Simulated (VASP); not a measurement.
**MoSe2: GW quasiparticle gap**

Aim: the quasiparticle gap of MoSe2, and what it costs to get it. The cell has space group P6_3/mmc. The start is a cell from a database of measured crystal structures.

Calculated with VASP 6.6.1; PBE, no spin polarisation; plane waves and PAW (Mo_sv_GW, Se_GW), in the first sound run; inputs show where later runs differ.

The database entry behind the starting cell has ideal inner coordinates that were not refined, so it need not match the best structure at ambient conditions.

### 1. The structure

Symmetry: P6_3/mmc, No. 194, hexagonal system. Conventional cell: a = 3.288 Å, b = 3.288 Å, c = 12.900 Å, α = 90.00°, β = 90.00°, γ = 120.00°. Nearest to Mo lie 6 Se at 2.49 Å. Se has 3 Mo at 2.49 Å nearest. Farther neighbours and most contacts between anions are not listed.

### 2. Empty bands

The next step needs empty bands that the ground-state run didn't converge, so the Hamiltonian is diagonalised exactly for NBANDS bands, in a single step. LOPTICS writes the k-derivatives of the orbitals (WAVEDER), which give the long-wavelength limit of the screening.

INCAR

```
SYSTEM = MoSe2
PREC = Accurate
ENCUT = 370
ISMEAR = 0
SIGMA = 0.01
LREAL = .FALSE.
GGA = PE
NBANDS = 608
LASPH = .TRUE.
ALGO = Exact
NELM = 1
LWAVE = .TRUE.
LCHARG = .FALSE.
LOPTICS = .TRUE.
NEDOS = 1000
CSHIFT = 0.1
```

POSCAR

```
MoSe2
1.0
    3.2880000000      0.0000000000      0.0000000000
   -1.6440000000      2.8474915276      0.0000000000
    0.0000000000      0.0000000000     12.9000000000
Mo Se
2 4
Direct
    0.3333333333      0.6666666667      0.2500000000
    0.6666666667      0.3333333333      0.7500000000
    0.3333333333      0.6666666667      0.6250000000
    0.6666666667      0.3333333333      0.1250000000
    0.3333333333      0.6666666667      0.8750000000
    0.6666666667      0.3333333333      0.3750000000
```

KPOINTS

```
Automatic mesh
0
Gamma
6 6 1
0 0 0
```

PAW data sets: Mo_sv_GW and Se_GW (PBE family, release 64).

Command:

```bash
> mpirun -np 8 vasp_std
```

Output:

```text
[banner, memory and clock lines left out]
running    8 mpi-ranks, on    1 nodes
 distrk:  each k-point on    8 cores,    1 groups
 distr:  one band on    1 cores,    8 groups

 POSCAR found type information on POSCAR MoSe
 POSCAR found :  2 types and       6 ions
|                                                                             |
|           W    W    AA    RRRRR   N    N  II  N    N   GGGG   !!!           |
|           W    W   A  A   R    R  NN   N  II  NN   N  G    G  !!!           |
|           W    W  A    A  R    R  N N  N  II  N N  N  G       !!!           |
|           W WW W  AAAAAA  RRRRR   N  N N  II  N  N N  G  GGG   !            |
|           WW  WW  A    A  R   R   N   NN  II  N   NN  G    G                |
|           W    W  A    A  R    R  N    N  II  N    N   GGGG   !!!           |
|                                                                             |
|     For optimal performance we recommend to set                             |
|       NCORE = 2 up to number-of-cores-per-socket                            |
|     NCORE specifies how many cores store one orbital (NPAR=cpu/NCORE).      |
|     This setting can greatly improve the performance of VASP for DFT.       |
|     The default, NCORE=1 might be grossly inefficient on modern             |
|     multi-core architectures or massively parallel machines. Do your        |
|     Unfortunately you need to use the default for GW and RPA                |
|     calculations (for HF NCORE is supported but not extensively tested      |
|     yet).                                                                   |
|                                                                             |

 LDA part: xc-table for (Slater+PW92), standard interpolation
 found WAVECAR, reading the header
  number of bands has changed, file:    32 present:   608
  trying to continue reading WAVECAR, but it might fail
 POSCAR, INCAR and KPOINTS ok, starting setup
 FFT: planning ... GRIDC
 FFT: planning ... GRID_SOFT
 FFT: planning ... GRID
 reading WAVECAR
 random initialization beyond band           32
 the WAVECAR file was read successfully
 initial charge from wavefunction
 entering main loop
       N       E                     dE             d eps       ncg     rms          rms(c)
DIA:   1    -0.412591865282E+02   -0.41259E+02    0.00000E+00     0   0.000E+00
   1 F= -.41259187E+02 E0= -.41259187E+02  d E =-.451544E-22
 writing wavefunctions
 optical routines
 imaginary and real dielectric function
 recalculating local potential from charge density
 direction            1
 direction            2
 direction            3
```

Elapsed: 20 s, on 8 MPI ranks of AMD EPYC 7R43, shared host; peak memory 1.9 GiB; 2.5 min of CPU time.

Lines that name or quote the potential files are left out of all logs, and their timing lines are given in words.

From OUTCAR (step 2):

```text
ion  position               nearest neighbor table
   1  0.333  0.667  0.250-   4 2.49   6 2.49   4 2.49   6 2.49   4 2.49   6 2.49
   2  0.667  0.333  0.750-   3 2.49   5 2.49   3 2.49   5 2.49   3 2.49   5 2.49
   3  0.333  0.667  0.625-   2 2.49   2 2.49   2 2.49
   4  0.667  0.333  0.125-   1 2.49   1 2.49   1 2.49
   5  0.333  0.667  0.875-   2 2.49   2 2.49   2 2.49
   6  0.667  0.333  0.375-   1 2.49   1 2.49   1 2.49

  LATTYP: Found a hexagonal cell.
 ALAT       =     3.2880000000
 C/A-ratio  =     3.9233576642

 Subroutine GETGRP returns: Found 24 space group operations
 (whereof 12 operations were pure point group operations)

The static configuration has the point symmetry D_3d.
 The point group associated with its full space group is D_6h.

 Found      7 irreducible k-points:

   k-points           NKPTS =      7   k-points in BZ     NKDIM =      7   number of bands    NBANDS=    608

   dimension x,y,z NGX =    24 NGY =   24 NGZ =   84
   dimension x,y,z NGXF=    48 NGYF=   48 NGZF=  168

   ENCUT  =  370.0 eV  27.19 Ry    5.21 a.u.   5.16  5.16 20.23*2*pi/ulx,y,z

   NELECT =      52.0000    total number of electrons

 k-points in reciprocal lattice and weights: Automatic mesh
   0.00000000  0.00000000  0.00000000       0.028
   0.16666667  0.00000000  0.00000000       0.167
   0.33333333  0.00000000  0.00000000       0.167
   0.50000000 -0.00000000  0.00000000       0.083
   0.16666667  0.16666667  0.00000000       0.167
   0.33333333  0.16666667  0.00000000       0.333
   0.33333333  0.33333333  0.00000000       0.056

 average (electrostatic) potential at core
       1-100.6170       2-100.6170       3 -52.0799       4 -52.0799       5 -52.0799
       6 -52.0799

 E-fermi :   6.6152

 k-point     1 :       0.0000    0.0000    0.0000
  band No.  band energies     occupation
    ...
     22       4.7126      2.00000
     23       4.7126      2.00000
     24       5.4633      2.00000
     25       5.6723      2.00000
     26       6.5498      2.00000
     27       8.9552      0.00000
     28       8.9552      0.00000
     29       9.0060      0.00000
     30       9.0060      0.00000
     31       9.2453      0.00000
    ...

 k-point     2 :       0.1667    0.0000    0.0000
  band No.  band energies     occupation
    ...
     22       4.1791      2.00000
     23       4.7408      2.00000
     24       5.4331      2.00000
     25       5.7082      2.00000
     26       5.8653      2.00000
     27       8.1456      0.00000
     28       8.3995      0.00000
     29       8.6891      0.00000
     30       8.7286      0.00000
     31       8.7581      0.00000
    ...

 k-point     3 :       0.3333    0.0000    0.0000
  band No.  band energies     occupation
    ...
     22       4.7630      2.00000
     23       4.7647      2.00000
     24       4.8748      2.00000
     25       4.8748      2.00000
     26       5.0921      2.00000
     27       7.8235      0.00000
     28       8.0236      0.00000
     29       8.1848      0.00000
     30       8.5479      0.00000
     31       8.8560      0.00000
    ...

  Total        4.6669578      4.6669578      9.1738927      0.0000000     -0.0000000      0.0000000
  in kB       61.9099560     61.9099560    121.6971137      0.0000000     -0.0000000      0.0000000
  external PRESSURE =      81.8390086 kB  Pullay stress =       0.0000000 kB

  energy-cutoff  :      370.00
  volume of cell :      120.78
      direct lattice vectors                 reciprocal lattice vectors
     3.288000000  0.000000000  0.000000000     0.304136253  0.175593148  0.000000000
    -1.644000000  2.847491528  0.000000000     0.000000000  0.351186295  0.000000000
     0.000000000  0.000000000 12.900000000     0.000000000  0.000000000  0.077519380

 POSITION                                       TOTAL-FORCE (eV/Angst)
 -----------------------------------------------------------------------------------
     -0.00000      1.89833      3.22500        -0.000000      0.000000      0.000000
      1.64400      0.94916      9.67500         0.000000     -0.000000      0.000000
     -0.00000      1.89833      8.06250         0.000000     -0.000000     -1.123786
      1.64400      0.94916      1.61250         0.000000     -0.000000     -1.123786
     -0.00000      1.89833     11.28750         0.000000     -0.000000      1.123786
      1.64400      0.94916      4.83750         0.000000     -0.000000      1.123786
 -----------------------------------------------------------------------------------
    total drift:                               -0.000000      0.000000     -0.000000

  FREE ENERGIE OF THE ION-ELECTRON SYSTEM (eV)
  ---------------------------------------------------
  free  energy   TOTEN  =       -41.2591865282 eV

  energy  without entropy=      -41.2591865282  energy(sigma->0) =      -41.25918653

 plasma frequency squared (from intraband transitions) (eV^2)
  --------------------------------------------------------------------------------------
       0.000       0.000       0.000
       0.000       0.000       0.000
       0.000       0.000       0.000

[... 3 further parts left out ...]
```

The gap is read on the k-mesh alone, so it is an upper bound where the band edges lie off the mesh.

A gap read on the k-mesh alone can miss the band edges.

This step gave:

```yaml
gap_on_the_k_mesh: 0.8805 eV
least_direct_gap_on_the_k_mesh: 1.375 eV
```

WAVECAR now holds 608 bands for 52 electrons. Its independent-particle dielectric tensor has xx, yy, zz = 18.1, 18.1, 11.7 on this mesh, which isn't tested for convergence in mesh or bands and lacks local fields.

[end of part 1 of 3]

[Lines on the potential files, build, host, timing and source positions are cut from VASP's logs without a mark.]

[Logs are printed without paths, hosts, clocks, repeated set-up lines and the standing remarks that a program may print on its own settings, such as how far it seeks lower states.]

[Hosts, paths, dates, database ids (printed as entryN), source tags and the programs' standing remarks are cut or masked in the printed files.]

[Pressures printed for these runs are not shown converged in the cutoff: they can be off by several GPa and have the wrong sign.]

[In band tables of VASP the shares of atoms and orbitals are scaled to a sum of 1 inside the atoms' spheres.]
